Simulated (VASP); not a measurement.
# GW on GaP

Wanted: how far GW moves the Kohn-Sham levels of GaP. The cell is of the wurtzite type, one of the forms listed for this formula. The start is a computed cell from the Materials Project.

Program: VASP 6.6.1. Level of theory: LDA; plane waves and PAW (Ga_d_GW, P_GW), in the first sound run; inputs show where later runs differ. Results are calculated unless marked as measured.

### 1. Set-up

It takes space group P6_3mc (No. 186, hexagonal). The conventional cell has a = 3.842 Å, b = 3.842 Å, c = 6.333 Å, α = 90.00°, β = 90.00°, γ = 120.00°. Nearest to Ga lie 4 P at 2.36 to 2.37 Å. Nearest to P lie 4 Ga at 2.36 to 2.37 Å. Farther neighbours are not listed.

As a file:

```cif
data_structure
_symmetry_space_group_name_H-M 'P 1'
_symmetry_Int_Tables_number 1
_cell_length_a 3.8417
_cell_length_b 3.8417
_cell_length_c 6.3329
_cell_angle_alpha 90.000
_cell_angle_beta 90.000
_cell_angle_gamma 120.000
_cell_volume 80.94
loop_
_atom_site_label
_atom_site_type_symbol
_atom_site_fract_x
_atom_site_fract_y
_atom_site_fract_z
_atom_site_occupancy
Ga1 Ga 0.66667 0.33333 0.50005 1
Ga2 Ga 0.33333 0.66667 0.00005 1
P3 P 0.66667 0.33333 0.87395 1
P4 P 0.33333 0.66667 0.37395 1
```

### 2. Ground state, k-mesh 3×3×2

The orbitals come from a self-consistent LDA run with a tight EDIFF and a narrow smearing. KPOINTS_OPT adds the bands along a path, which shows whether the mesh holds the band edges.

File INCAR:

```
SYSTEM = GaP
PREC = Accurate
ENCUT = 430
EDIFF = 1E-08
NELM = 100
ISMEAR = 0
SIGMA = 0.01
LREAL = .FALSE.
ALGO = Normal
GGA = CA
NBANDS = 24
LORBIT = 11
LWAVE = .TRUE.
LCHARG = .FALSE.
KPAR = 2
```

File POSCAR:

```
GaP
1.0
    3.8417188846      0.0000000000      0.0000000000
   -1.9208594423      3.3270261483      0.0000000000
    0.0000000000      0.0000000000      6.3329327300
Ga P
2 2
Direct
    0.6666666700      0.3333333300      0.5000544900
    0.3333333300      0.6666666700      0.0000544900
    0.6666666700      0.3333333300      0.8739455100
    0.3333333300      0.6666666700      0.3739455100
```

File KPOINTS:

```
Automatic mesh
0
Gamma
3 3 2
0 0 0
```

File KPOINTS_OPT:

```
Line mode
12
Line-mode
Reciprocal
  0.00000000   0.00000000   0.00000000 GAMMA
  0.50000000   0.00000000   0.00000000 M

  0.50000000   0.00000000   0.00000000 M
  0.33333333   0.33333333   0.00000000 K

  0.33333333   0.33333333   0.00000000 K
  0.00000000   0.00000000   0.00000000 GAMMA

  0.00000000   0.00000000   0.00000000 GAMMA
  0.00000000   0.00000000   0.50000000 A

  0.00000000   0.00000000   0.50000000 A
  0.50000000   0.00000000   0.50000000 L

  0.50000000   0.00000000   0.50000000 L
  0.33333333   0.33333333   0.50000000 H

  0.33333333   0.33333333   0.50000000 H
  0.00000000   0.00000000   0.50000000 A

  0.50000000   0.00000000   0.50000000 L
  0.50000000   0.00000000   0.00000000 M

  0.33333333   0.33333333   0.00000000 K
  0.33333333   0.33333333   0.50000000 H
```

The projector-augmented-wave data sets are Ga_d_GW and P_GW (LDA family, release 64).

Launch:

```console
mpirun -np 8 vasp_std
```

Log:

```text
[banner, memory and clock lines left out]
running    8 mpi-ranks, on    1 nodes
 distrk:  each k-point on    4 cores,    2 groups
 distr:  one band on    1 cores,    4 groups

 POSCAR found type information on POSCAR GaP
 POSCAR found :  2 types and       4 ions
|                                                                             |
|           W    W    AA    RRRRR   N    N  II  N    N   GGGG   !!!           |
|           W    W   A  A   R    R  NN   N  II  NN   N  G    G  !!!           |
|           W    W  A    A  R    R  N N  N  II  N N  N  G       !!!           |
|           W WW W  AAAAAA  RRRRR   N  N N  II  N  N N  G  GGG   !            |
|           WW  WW  A    A  R   R   N   NN  II  N   NN  G    G                |
|           W    W  A    A  R    R  N    N  II  N    N   GGGG   !!!           |
|                                                                             |
|     For optimal performance we recommend to set                             |
|       NCORE = 2 up to number-of-cores-per-socket                            |
|     NCORE specifies how many cores store one orbital (NPAR=cpu/NCORE).      |
|     This setting can greatly improve the performance of VASP for DFT.       |
|     The default, NCORE=1 might be grossly inefficient on modern             |
|     multi-core architectures or massively parallel machines. Do your        |
|     Unfortunately you need to use the default for GW and RPA                |
|     calculations (for HF NCORE is supported but not extensively tested      |
|     yet).                                                                   |
|                                                                             |

 LDA part: xc-table for (Slater(with rela. corr.)+CA(PZ))
 , standard interpolation
 POSCAR, INCAR and KPOINTS ok, starting setup
 FFT: planning ... GRIDC
 FFT: planning ... GRID_SOFT
 FFT: planning ... GRID
 WAVECAR not read
 entering main loop
       N       E                     dE             d eps       ncg     rms          rms(c)
DAV:   1     0.319695981667E+03    0.31970E+03   -0.16727E+04   288   0.170E+03
DAV:   2     0.905082820342E+01   -0.31065E+03   -0.30362E+03   344   0.442E+02
DAV:   3    -0.195369478223E+02   -0.28588E+02   -0.28163E+02   376   0.194E+02
DAV:   4    -0.210132377453E+02   -0.14763E+01   -0.14757E+01   456   0.458E+01
DAV:   5    -0.210551326825E+02   -0.41895E-01   -0.41894E-01   512   0.655E+00    0.693E+00
DAV:   6    -0.204239852296E+02    0.63115E+00   -0.12861E+00   424   0.187E+01    0.384E+00
DAV:   7    -0.203119913780E+02    0.11199E+00   -0.39109E-01   376   0.401E+00    0.127E+00
DAV:   8    -0.203023079495E+02    0.96834E-02   -0.25478E-02   464   0.133E+00    0.161E-01
DAV:   9    -0.203021982729E+02    0.10968E-03   -0.22863E-03   432   0.539E-01    0.494E-02
DAV:  10    -0.203022548368E+02   -0.56564E-04   -0.79416E-05   400   0.638E-02    0.954E-03
DAV:  11    -0.203022591853E+02   -0.43485E-05   -0.86160E-06   512   0.189E-02    0.302E-03
DAV:  12    -0.203022594068E+02   -0.22154E-06   -0.61236E-07   424   0.641E-03    0.628E-04
DAV:  13    -0.203022593985E+02    0.83346E-08   -0.74997E-08   384   0.213E-03
   1 F= -.20302259E+02 E0= -.20302259E+02  d E =-.498051E-46
 Start KPOINTS_OPT (optional k-point list driver)
k-point batch [1-6\108]
       N       E                     dE             ncg
DAV:   1     0.825902679415E+03   -0.22630E+03      288
DAV:   2    -0.101389254792E+04   -0.18398E+04      320
DAV:   3    -0.125859815085E+04   -0.24471E+03      384
DAV:   4    -0.127103457401E+04   -0.12436E+02      376
DAV:   5    -0.127185787387E+04   -0.82330E+00      512
DAV:   6    -0.127186656131E+04   -0.86874E-02      424
DAV:   7    -0.127186695694E+04   -0.39563E-03      504
DAV:   8    -0.127186697862E+04   -0.21677E-04      424
DAV:   9    -0.127186698030E+04   -0.16756E-05      504
DAV:  10    -0.127186698035E+04   -0.56260E-07      376
DAV:  11    -0.127186698036E+04   -0.38594E-08      304
[...]
k-point batch [103-108\108]
       N       E                     dE             ncg
DAV:   1     0.614953271967E+03   -0.62368E+04      288
DAV:   2    -0.119368116824E+04   -0.18086E+04      336
DAV:   3    -0.137831035157E+04   -0.18463E+03      376
DAV:   4    -0.138714481111E+04   -0.88345E+01      424
DAV:   5    -0.138772766847E+04   -0.58286E+00      520
DAV:   6    -0.138773308241E+04   -0.54139E-02      464
DAV:   7    -0.138773330686E+04   -0.22445E-03      472
DAV:   8    -0.138773331702E+04   -0.10158E-04      480
DAV:   9    -0.138773331761E+04   -0.59375E-06      472
DAV:  10    -0.138773331765E+04   -0.39293E-07      416
DAV:  11    -0.138773331765E+04   -0.33181E-08      288
 writing wavefunctions
```

It took 40 s on 8 MPI ranks of AMD EPYC 7R43, shared host; peak memory 0.95 GiB.

The logs omit lines about the potential files and the build; timing stands in the text.

OUTCAR, selected parts (step 2):

```text
ion  position               nearest neighbor table
   1  0.667  0.333  0.500-   4 2.36   4 2.36   4 2.36   3 2.37
   2  0.333  0.667  0.000-   3 2.36   3 2.36   3 2.36   4 2.37
   3  0.667  0.333  0.874-   2 2.36   2 2.36   2 2.36   1 2.37
   4  0.333  0.667  0.374-   1 2.36   1 2.36   1 2.36   2 2.37

  LATTYP: Found a hexagonal cell.
 ALAT       =     3.8417188846
 C/A-ratio  =     1.6484633364

 Subroutine GETGRP returns: Found 12 space group operations
 (whereof  6 operations were pure point group operations)

The static configuration has the point symmetry C_3v.
 The point group associated with its full space group is C_6v.

 Found      6 irreducible k-points:

   k-points           NKPTS =      6   k-points in BZ     NKDIM =      6   number of bands    NBANDS=     24

   dimension x,y,z NGX =    28 NGY =   28 NGZ =   48
   dimension x,y,z NGXF=    56 NGYF=   56 NGZF=   96

   ENCUT  =  430.0 eV  31.60 Ry    5.62 a.u.   6.50  6.50 10.71*2*pi/ulx,y,z

   NELECT =      36.0000    total number of electrons

 k-points in reciprocal lattice and weights: Automatic mesh
   0.00000000  0.00000000  0.00000000       0.056
   0.33333333  0.00000000  0.00000000       0.333
   0.33333333  0.33333333  0.00000000       0.111
   0.00000000  0.00000000  0.50000000       0.056
   0.33333333  0.00000000  0.50000000       0.333
   0.33333333  0.33333333  0.50000000       0.111

 average (electrostatic) potential at core
       1 -66.8957       2 -66.8957       3 -75.0538       4 -75.0538

 E-fermi :   4.4345

 k-point     1 :       0.0000    0.0000    0.0000
  band No.  band energies     occupation
    ...
     14       3.0685      2.00000
     15       3.0685      2.00000
     16       4.1361      2.00000
     17       4.3349      2.00000
     18       4.3349      2.00000
     19       5.4862      0.00000
     20       5.9653      0.00000
     21       7.8279      0.00000
     22       7.8279      0.00000
     23       8.1930      0.00000
    ...

 k-point     2 :       0.3333    0.0000    0.0000
  band No.  band energies     occupation
    ...
     14      -0.2351      2.00000
     15       0.0177      2.00000
     16       1.8250      2.00000
     17       2.6355      2.00000
     18       3.3588      2.00000
     19       5.8947      0.00000
     20       7.2019      0.00000
     21       8.2548      0.00000
     22       8.8856      0.00000
     23       9.1399      0.00000
    ...

 k-point     3 :       0.3333    0.3333    0.0000
  band No.  band energies     occupation
    ...
     14      -1.9090      2.00000
     15      -0.4524      2.00000
     16       1.1388      2.00000
     17       1.1388      2.00000
     18       1.3945      2.00000
     19       6.3384      0.00000
     20       9.2112      0.00000
     21       9.2112      0.00000
     22      10.9701      0.00000
     23      11.0856      0.00000
    ...

  Total       -0.5069115     -0.5069115     -1.9884293      0.0000000      0.0000000      0.0000000
  in kB      -10.0335825    -10.0335825    -39.3580937      0.0000000      0.0000000      0.0000000
  external PRESSURE =     -19.8084196 kB  Pullay stress =       0.0000000 kB

  energy-cutoff  :      430.00
  volume of cell :       80.94
      direct lattice vectors                 reciprocal lattice vectors
     3.841718885  0.000000000  0.000000000     0.260300150  0.150284361  0.000000000
    -1.920859442  3.327026148  0.000000000     0.000000000  0.300568723  0.000000000
     0.000000000  0.000000000  6.332932730     0.000000000  0.000000000  0.157904725

 POSITION                                       TOTAL-FORCE (eV/Angst)
 -----------------------------------------------------------------------------------
      1.92086      1.10901      3.16681         0.000000     -0.000000      0.030094
     -0.00000      2.21802      0.00035         0.000000      0.000000      0.030094
      1.92086      1.10901      5.53464        -0.000000      0.000000     -0.030094
     -0.00000      2.21802      2.36817        -0.000000     -0.000000     -0.030094
 -----------------------------------------------------------------------------------
    total drift:                               -0.000011      0.000007     -0.000178

  FREE ENERGIE OF THE ION-ELECTRON SYSTEM (eV)
  ---------------------------------------------------
  free  energy   TOTEN  =       -20.3022593985 eV

  energy  without entropy=      -20.3022593985  energy(sigma->0) =      -20.30225940

 total charge
# of ion       s       p       d       tot
------------------------------------------
    1        0.850   0.871   9.964  11.685
    2        0.850   0.871   9.964  11.685
    3        1.105   1.744   0.045   2.894
    4        1.105   1.744   0.045   2.894
--------------------------------------------------
tot          3.911   5.230  20.017  29.158

[... 3 further parts left out ...]
```

This step gave:

```yaml
free_energy_toten: -20.30 eV
fermi_energy: 4.434 eV
pressure: -1.981 GPa
least_gap_on_mesh_and_path: 1.151 eV
least_direct_gap_on_mesh_and_path: 1.151 eV
```

The highest empty bands on the path are converged less tightly, to about 0.1 eV. Electronic bands along the path, in eV, zero at the valence-band top; v1 is the highest filled band, c1 the lowest empty one:

```csv
point,v4,v3,v2,v1,c1,c2,c3,c4
Γ,-1.27,-0.20,0.00,0.00,1.15,1.63,3.49,3.49
0.45 of the way,-2.88,-2.07,-0.93,-0.60,1.90,2.87,4.17,4.38
M,-4.29,-2.80,-2.55,-1.23,1.32,2.70,3.64,4.50
0.55 of the way,-4.36,-3.57,-2.70,-2.34,2.51,3.26,4.16,5.42
K,-4.79,-3.20,-3.20,-2.94,2.00,4.88,4.88,6.64
0.45 of the way,-4.03,-3.16,-1.53,-1.42,3.14,3.30,3.95,4.05
Γ,-1.27,-0.20,0.00,0.00,1.15,1.63,3.49,3.49
0.55 of the way,-1.09,-1.09,-0.28,-0.28,1.39,2.50,3.75,3.75
A,-0.72,-0.72,-0.72,-0.72,1.93,1.93,4.27,4.27
0.55 of the way,-2.54,-2.54,-1.65,-1.65,2.13,2.13,4.10,4.10
L,-2.23,-2.23,-2.15,-2.15,1.49,1.49,2.86,2.86
0.55 of the way,-3.45,-3.45,-1.90,-1.90,2.17,2.17,4.13,4.13
H,-4.05,-4.05,-1.78,-1.78,2.31,2.31,4.62,4.62
0.45 of the way,-2.56,-2.56,-2.32,-2.32,2.95,2.95,4.33,4.33
A,-0.72,-0.72,-0.72,-0.72,1.93,1.93,4.27,4.27
jump to L,-2.23,-2.23,-2.15,-2.15,1.49,1.49,2.86,2.86
0.45 of the way,-3.45,-2.59,-1.98,-1.60,1.51,1.52,3.53,4.04
M,-4.29,-2.80,-2.55,-1.23,1.32,2.70,3.64,4.50
jump to K,-4.79,-3.20,-3.20,-2.94,2.00,4.88,4.88,6.64
0.45 of the way,-4.63,-3.28,-2.63,-2.63,2.66,3.67,3.67,6.20
H,-4.05,-4.05,-1.78,-1.78,2.31,2.31,4.62,4.62
```

Of the projections kept (Ga, P), the largest for each band there; the rest of the weight can lie on other orbitals:

```csv
point,v4,v3,v2,v1,c1,c2,c3,c4
Γ,P 0.66,P 0.74,P 0.77,P 0.77,Ga 0.57,P 0.54,Ga 0.77,Ga 0.77
M,P 0.56,P 0.61,P 0.61,P 0.66,Ga 0.60,Ga 0.50,P 0.70,Ga 0.62
K,P 0.58,P 0.59,P 0.59,P 0.61,Ga 0.59,P 0.65,P 0.65,P 0.70
Γ,P 0.66,P 0.74,P 0.77,P 0.77,Ga 0.57,P 0.54,Ga 0.77,Ga 0.77
A,P 0.69,P 0.69,P 0.69,P 0.69,Ga 0.56,Ga 0.56,Ga 0.65,Ga 0.65
L,P 0.62,P 0.62,P 0.63,P 0.63,Ga 0.57,Ga 0.57,Ga 0.59,Ga 0.59
```

The electronic bands as a text plot (rows in eV, shown from -7.0 to 2.9 only):

```
    2.7 |  +  ++++ +       ++   +   ++            +         +
    2.2 | ++      + + ++    +    +++  ++     +++++     +   + ++ +
    1.8 |++ ++       +       +++  +     +  ++           ++
    1.4 |+    ++++           +  ++       ++              ++++
    1.0 |                     ++
    0.6 |
    0.2 |                     *
   -0.2 |***                ******
   -0.6 | ****             **  *  **                   **
   -1.1 |   *****         *   **** ***                **    *
   -1.5 |***     *       *  **  *   * **             *    **
   -1.9 | * * *   *     *   *           ** *******  * *  **     *
   -2.3 |    * **  *       *     *   ** ****      ****   * *   *
   -2.7 |  ** ******* **  ***          *           *     **** *
   -3.1 |         *  *   *                  *     *          **
   -3.5 |    *     ** * * **      *          *   *        *    *
   -4.0 |   *          * **        **         ***      **  *    *
   -4.4 |    *******   ***        *  *               **     *  **
   -4.8 |     *     *** *             *             *        **
   -5.2 |      *                       *
   -5.6 |       ***    *         *                 *        *
   -6.0 |          ** *         *       *         *        *
   -6.4 |   **      ***  ***             *       *        *  **
   -6.8 |***  ******   **   ****          *******        ****  **
         Γ      M    K        Γ   A       L    H       A|L M|K  H
```

The cell has a gap of 1.15 eV on mesh and path. Spin-orbit coupling is left out, which can shift or reorder these edges.

### 3. Empty bands, k-mesh 3×3×2

ALGO = Exact makes the empty bands from the converged ground state in one step. LOPTICS writes the k-derivatives of the orbitals (WAVEDER), which give the long-wavelength limit of the screening.

File INCAR:

```
SYSTEM = GaP
PREC = Accurate
ENCUT = 430
ISMEAR = 0
SIGMA = 0.01
LREAL = .FALSE.
GGA = CA
NBANDS = 184
ALGO = Exact
NELM = 1
LWAVE = .TRUE.
LCHARG = .FALSE.
LOPTICS = .TRUE.
NEDOS = 1000
CSHIFT = 0.1
```

POSCAR is that of step 2.

KPOINTS is that of step 2.

Launch:

```console
mpirun -np 8 vasp_std
```

Log:

```text
[banner, memory and clock lines left out]
running    8 mpi-ranks, on    1 nodes
 distrk:  each k-point on    8 cores,    1 groups
 distr:  one band on    1 cores,    8 groups

 POSCAR found type information on POSCAR GaP
 POSCAR found :  2 types and       4 ions
 [... a notice as in an earlier step ...]

 LDA part: xc-table for (Slater(with rela. corr.)+CA(PZ))
 , standard interpolation
 found WAVECAR, reading the header
  number of bands has changed, file:    24 present:   184
  trying to continue reading WAVECAR, but it might fail
 POSCAR, INCAR and KPOINTS ok, starting setup
 FFT: planning ... GRIDC
 FFT: planning ... GRID_SOFT
 FFT: planning ... GRID
 reading WAVECAR
 random initialization beyond band           24
 the WAVECAR file was read successfully
 initial charge from wavefunction
 entering main loop
       N       E                     dE             d eps       ncg     rms          rms(c)
DIA:   1    -0.203022594005E+02   -0.20302E+02    0.00000E+00     0   0.000E+00
   1 F= -.20302259E+02 E0= -.20302259E+02  d E =-.438294E-27
 writing wavefunctions
 optical routines
 imaginary and real dielectric function
 recalculating local potential from charge density
 direction            1
 direction            2
 direction            3
```

Run time: 24 s. Hardware: 8 MPI ranks; peak memory 1.2 GiB.

OUTCAR, selected parts (step 3):

```text
 Found      6 irreducible k-points:

   k-points           NKPTS =      6   k-points in BZ     NKDIM =      6   number of bands    NBANDS=    184

   NELECT =      36.0000    total number of electrons

 E-fermi :   4.4095

 k-point     2 :       0.3333    0.0000    0.0000
  band No.  band energies     occupation
    ...
     14      -0.2351      2.00000
     15       0.0177      2.00000
     16       1.8251      2.00000
     17       2.6356      2.00000
     18       3.3588      2.00000
     19       5.8947      0.00000
     20       7.2019      0.00000
     21       8.2548      0.00000
     22       8.8856      0.00000
     23       9.1399      0.00000
    ...

 k-point     3 :       0.3333    0.3333    0.0000
  band No.  band energies     occupation
    ...
     14      -1.9090      2.00000
     15      -0.4524      2.00000
     16       1.1388      2.00000
     17       1.1388      2.00000
     18       1.3945      2.00000
     19       6.3384      0.00000
     20       9.2112      0.00000
     21       9.2112      0.00000
     22      10.9700      0.00000
     23      11.0855      0.00000
    ...

  Total       -0.5103397     -0.5103397     -1.9906237      0.0000000      0.0000000      0.0000000
  in kB      -10.1014394    -10.1014394    -39.4015302      0.0000000      0.0000000      0.0000000
  external PRESSURE =     -19.8681364 kB  Pullay stress =       0.0000000 kB

 POSITION                                       TOTAL-FORCE (eV/Angst)
 -----------------------------------------------------------------------------------
      1.92086      1.10901      3.16681        -0.000000      0.000000      0.030081
     -0.00000      2.21802      0.00035         0.000000     -0.000000      0.030081
      1.92086      1.10901      5.53464        -0.000000     -0.000000     -0.030081
     -0.00000      2.21802      2.36817        -0.000000     -0.000000     -0.030081
 -----------------------------------------------------------------------------------
    total drift:                               -0.000011      0.000007     -0.000073

  FREE ENERGIE OF THE ION-ELECTRON SYSTEM (eV)
  ---------------------------------------------------
  free  energy   TOTEN  =       -20.3022594005 eV

  energy  without entropy=      -20.3022594005  energy(sigma->0) =      -20.30225940

 plasma frequency squared (from intraband transitions) (eV^2)
  --------------------------------------------------------------------------------------
       0.000      -0.000       0.000
       0.000       0.000       0.000
       0.000       0.000       0.000

[... 10 parts as in an earlier step ...]

[... 3 further parts left out ...]
```

The gap is read on the k-mesh alone, so it is an upper bound where the band edges lie off the mesh.

A gap read on the k-mesh alone can miss the band edges.

Numbers from this step:

```
gap on the k-mesh              : 1.151 eV
least direct gap on the k-mesh : 1.151 eV
```

WAVECAR now holds 184 bands for 36 electrons. Its independent-particle dielectric tensor has xx, yy, zz = 26.5, 26.5, 15.1 on this mesh, which isn't tested for convergence in mesh or bands and lacks local fields.

(Part 1 of 3 ends here.)

[Lines on the potential files, build, host, timing and source positions are cut from VASP's logs without a mark.]

[Logs are printed without paths, hosts, clocks, repeated set-up lines and the standing remarks that a program may print on its own settings, such as how far it seeks lower states.]

[Hosts, paths, dates, database ids (printed as entryN), source tags and the programs' standing remarks are cut or masked in the printed files.]

[Pressures printed for these runs are not shown converged in the cutoff: they can be off by several GPa and have the wrong sign.]

[In band tables of VASP the shares of atoms and orbitals are scaled to a sum of 1 inside the atoms' spheres.]
